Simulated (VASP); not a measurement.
# NbAl3 (I4/mmm) in VASP: a series of runs

One crystal, NbAl3, is run at these levels: PBEsol, PBE; tasks: relaxation of cell and atoms, single point.

Everything below comes from runs of VASP 6.6.1. Logs are shortened: lines on timing, memory, paths and dates and some standing lists are left out, and cuts for length are marked.

## Step 1: The crystal as given

Symmetry: I4/mmm, No. 139, tetragonal system. The conventional cell has a = 3.834 Å, b = 3.834 Å, c = 8.585 Å, α = 90.00°, β = 90.00°, γ = 90.00°. Nb (site symmetry 4/mmm) is surrounded by 12 Al at 2.71 to 2.88 Å. Around Al (site symmetry -4m2) lie 8 Al at 2.71 to 2.88 Å and 4 Nb at 2.88 Å. Al (site symmetry 4/mmm) is surrounded by 4 Nb at 2.71 Å and 8 Al at 2.88 Å.

The cell comes from a database or a generator and needn't be the stable form of this composition.

## Step 2: Relaxation of cell and atoms, PBEsol

Contents of INCAR:

```
SYSTEM = NbAl3
PREC = Accurate ; ENCUT = 600
EDIFF = 1E-6 ; ISMEAR = -1
SIGMA = 0.05 ; LREAL = .False.
LASPH = .True. ; NELM = 80
ALGO = Normal ; ISIF = 3
LWAVE = .False. ; LCHARG = .False.
GGA = PS ; IBRION = 2
NSW = 40 ; EDIFFG = -0.005
KPAR = 2
```

Contents of KPOINTS:

```
Automatic mesh
0
Gamma
  8 8 8
  0 0 0
```

Contents of POSCAR:

```
NbAl3
1.0
   -1.9169829227      1.9169829227      4.2924503537
    1.9169829227     -1.9169829227      4.2924503537
    1.9169829227      1.9169829227     -4.2924503537
Nb Al
1 3
Direct
    0.0000000000      0.0000000000      0.0000000000
    0.2500000000      0.7500000000      0.5000000000
    0.7500000000      0.2500000000      0.5000000000
    0.5000000000      0.5000000000      0.0000000000
```

Potentials or basis: VASP PAW PBE potentials, release 64 (Nb_sv, Al).

The run is started by

```sh
> cat potpaw_PBE.64/Nb_sv/POTCAR potpaw_PBE.64/Al/POTCAR > POTCAR
> mpirun -np 2 vasp_std > vasp.out
```

OUTCAR:

```text
SYSTEM = NbAl3
   PREC = Accurate
   ENCUT = 600
   EDIFF = 1E-6
   ISMEAR = -1
   LREAL = .False.
   LASPH = .True.
   NELM = 80
   ISIF = 3
   GGA = PS
   IBRION = 2
   NSW = 40
   EDIFFG = -0.005

 ion  position               nearest neighbor table
   1  0.000  0.000  0.000-   4 2.71   4 2.71   4 2.71   4 2.71   3 2.88   2 2.88   3 2.88   2 2.88
                             3 2.88   3 2.88   2 2.88   2 2.88
   2  0.250  0.750  0.500-   3 2.71   3 2.71   3 2.71   3 2.71   4 2.88   1 2.88   4 2.88   4 2.88
                             1 2.88   1 2.88   4 2.88   1 2.88
   3  0.750  0.250  0.500-   2 2.71   2 2.71   2 2.71   2 2.71   4 2.88   1 2.88   4 2.88   1 2.88
                             4 2.88   4 2.88   1 2.88   1 2.88
   4  0.500  0.500  0.000-   1 2.71   1 2.71   1 2.71   1 2.71   3 2.88   2 2.88   3 2.88   3 2.88
                             2 2.88   2 2.88   3 2.88   2 2.88

  LATTYP: Found a body centered tetragonal cell.
 ALAT       =     3.8339658454
 C/A-ratio  =     2.2391698449

  Lattice vectors:

 A1 = (  -1.9169829227,   1.9169829227,   4.2924503537)
 A2 = (   1.9169829227,  -1.9169829227,   4.2924503537)
 A3 = (   1.9169829227,   1.9169829227,  -4.2924503537)

Analysis of symmetry for initial positions (statically):
=====================================================================
 Subroutine PRICEL returns:
 Original cell was already a primitive cell.

 Routine SETGRP: Setting up the symmetry group for a
 body centered tetragonal supercell.

 Subroutine GETGRP returns: Found 16 space group operations
 (whereof 16 operations were pure point group operations)
 out of a pool of 16 trial point group operations.

The static configuration has the point symmetry D_4h.

Analysis of symmetry for dynamics (positions and initial velocities):
=====================================================================
 Subroutine PRICEL returns:
 Original cell was already a primitive cell.

 Routine SETGRP: Setting up the symmetry group for a
 body centered tetragonal supercell.

 Subroutine GETGRP returns: Found 16 space group operations
 (whereof 16 operations were pure point group operations)
 out of a pool of 16 trial point group operations.

The dynamic configuration has the point symmetry D_4h.

 Subroutine INISYM returns: Found 16 space group operations
 (whereof 16 operations are pure point group operations),
 and found     1 'primitive' translations

----------------------------------------------------------------------------------------

[... 120 lines left out ...]
   LORBIT       =      0    0 simple, 1 ext, 2 COOP (PROOUT), +10 PAW based schemes
   GGA     = PS    functional components
   LHFCALC =     F    Hartree Fock is set to
   AEXX    =    0.0000 exact exchange contribution
   IVDW    =     0    specifies the selected vdW correction
   LEPSILON=     F    determine dielectric tensor
   LRPA    =     F    only Hartree local field effects (RPA)
 conjugate gradient relaxation of ions
 non-spin polarized calculation
  energy-cutoff  :      600.00
  volume of cell :       63.10
 maximum number of plane-waves:      2122
 NGX is ok and might be reduce to    42
   NGX = 21   NGY = 21   NGZ = 21

--------------------------------------- Ionic step        1  -------------------------------------------

 number of electron      22.0000000 magnetization

 Free energy of the ion-electron system (eV)
  ---------------------------------------------------
  ext. energy  EPLUGINS =         0.00000000
  ---------------------------------------------------
  free energy    TOTEN  =       -24.92591455 eV

  energy without entropy =      -24.92261502  energy(sigma->0) =      -24.92426479

------------------------ aborting loop because EDIFF is reached ----------------------------------------

  FORCE on cell =-STRESS in cart. coord.  units (eV):
  Direction    XX          YY          ZZ          XY          YZ          ZX
  --------------------------------------------------------------------------------------
  -------------------------------------------------------------------------------------
  Total       -0.4164845     -0.4164845     -0.3144290      0.0000000      0.0000000      0.0000000
  in kB      -10.5756640    -10.5756640     -7.9842008      0.0000000      0.0000000      0.0000000
  external PRESSURE =      -9.7118429 kB  Pullay stress =       0.0000000 kB
[... 63 lines left out ...]
--------------------------------------- Ionic step        3  -------------------------------------------

 number of electron      22.0000000 magnetization

 Free energy of the ion-electron system (eV)
  ---------------------------------------------------
  ext. energy  EPLUGINS =         0.00000000
  ---------------------------------------------------
  free energy    TOTEN  =       -24.92735905 eV

  energy without entropy =      -24.92412430  energy(sigma->0) =      -24.92574167

 E-fermi :   9.5877     XC(G=0): -11.2011

 val. band max:        9.5128167574   @ k =  -0.3750   0.3750   0.3750
 cond. band min:       9.6165074716   @ k =  -0.3750   0.5000   0.3750
 fundamental gap:      0.1036907142
 Fermi energy:         9.5876830726

 k-point     1 :       0.0000    0.0000    0.0000
  band No.  band energies     occupation
      1     -44.8556      2.00000
      2     -21.0631      2.00000
      3     -21.0631      2.00000
      4     -20.9046      2.00000
      5      -0.9031      2.00000
      6       5.7269      2.00000
      7       6.7273      2.00000
      8       6.8354      2.00000
      9       7.4604      2.00000
     10       7.4604      2.00000
     11       9.6181      0.70449
     12      11.2054      0.00000
     13      11.2054      0.00000
     14      11.4961      0.00000
[... 401 lines left out ...]
      2     -21.1302      2.00000
      3     -21.0917      2.00000
      4     -20.8979      2.00000
      5       2.4365      2.00000
      6       2.7785      2.00000
      7       5.5185      2.00000
      8       5.8629      2.00000
      9       7.2780      2.00000
     10       7.3233      2.00000
     11       8.5114      2.00000
     12      10.1740      0.00002
     13      11.1854      0.00000
     14      12.1623      0.00000
     15      12.5156      0.00000

 [... further k-points ...]

------------------------ aborting loop because EDIFF is reached ----------------------------------------

  FORCE on cell =-STRESS in cart. coord.  units (eV):
  Direction    XX          YY          ZZ          XY          YZ          ZX
  --------------------------------------------------------------------------------------
  -------------------------------------------------------------------------------------
  Total       -0.0008874     -0.0008874      0.0148416      0.0000000      0.0000000     -0.0000000
  in kB       -0.0227008     -0.0227008      0.3796740      0.0000000      0.0000000     -0.0000000
  external PRESSURE =       0.1114241 kB  Pullay stress =       0.0000000 kB
[... 19 lines left out ...]
  FREE ENERGIE OF THE ION-ELECTRON SYSTEM (eV)
  ---------------------------------------------------
  free  energy   TOTEN  =       -24.9273590503 eV

  energy  without entropy=      -24.9241242980  energy(sigma->0) =      -24.92574167

 reached required accuracy - stopping structural energy minimisation
```

CONTCAR:

```text
NbAl3
   1.00000000000000
    -1.9118275937377953    1.9118275937377953    4.2837353570720440
     1.9118275937377953   -1.9118275937377953    4.2837353570720440
     1.9118275937377953    1.9118275937377953   -4.2837353570720440
  Nb              Al
     1     3
Direct
     0.0000000000000000    0.0000000000000000    0.0000000000000000
     0.2500000000000000    0.7500000000000000    0.5000000000000000
     0.7500000000000000    0.2500000000000000    0.5000000000000000
     0.5000000000000000    0.5000000000000000    0.0000000000000000

  0.00000000E+00  0.00000000E+00  0.00000000E+00
  0.00000000E+00  0.00000000E+00  0.00000000E+00
  0.00000000E+00  0.00000000E+00  0.00000000E+00
  0.00000000E+00  0.00000000E+00  0.00000000E+00
```

It took 2.8 min on 2 MPI ranks of Intel Xeon Platinum 8259CL at 2.50GHz (Skylake/Cascade Lake), shared host; peak memory 0.29 GiB.

What came out:

| Item | Value |
| --- | --- |
| Free energy | -24.9274 eV |
| Relaxed volume | 15.66 Å³/atom |
| Relaxed cell | a = 5.066 Å, b = 5.066 Å, c = 5.066 Å, α = 135.65°, β = 135.65°, γ = 64.52° |
| Space group after relaxing (to 0.05 Å) | I4/mmm (No. 139) |
| Energy gained by relaxing | 0.4 meV/atom |
| Ionic steps | 3 |
| Pressure after relaxing | 0.0 GPa |
| Band gap on the k mesh | none (metal or under the smearing width) |

Step by step:
```
step  energy change (eV)  largest force (eV/Å)  pressure (GPa)  volume (Å³)
   1              0.0000                0.0000           -0.97        63.10
   2             -0.0003                0.0000            0.90        62.23
   3             -0.0014                0.0000            0.01        62.63
```

Final structure:
```xyz
4
Lattice="-1.9118 1.9118 4.2837 1.9118 -1.9118 4.2837 1.9118 1.9118 -4.2837" Properties=species:S:1:pos:R:3 pbc="T T T"
Nb    0.0000    0.0000    0.0000
Al    1.9118    0.0000    2.1419
Al    0.0000    1.9118    2.1419
Al    0.0000    0.0000    4.2837
```

Levels at points of the mesh, in eV from the Fermi level:
```tsv
k point	band 9	band 10	band 11	band 12	band 13	band 14
(0.00, 0.00, 0.00)	-2.13	-2.13	0.03	1.62	1.62	1.91
(0.50, 0.00, 0.00)	-2.17	-1.30	-0.37	1.52	1.82	2.78
(0.50, 0.50, 0.00)	-2.89	-2.69	-2.10	1.57	1.72	2.64
(0.50, 0.50, 0.50)	-1.12	-1.05	-0.13	-0.13	0.19	3.02
```

Caveat: the PAW data sets were made with another functional, which shifts forces and pressure a little.

(Continued in part 2 of 2.)
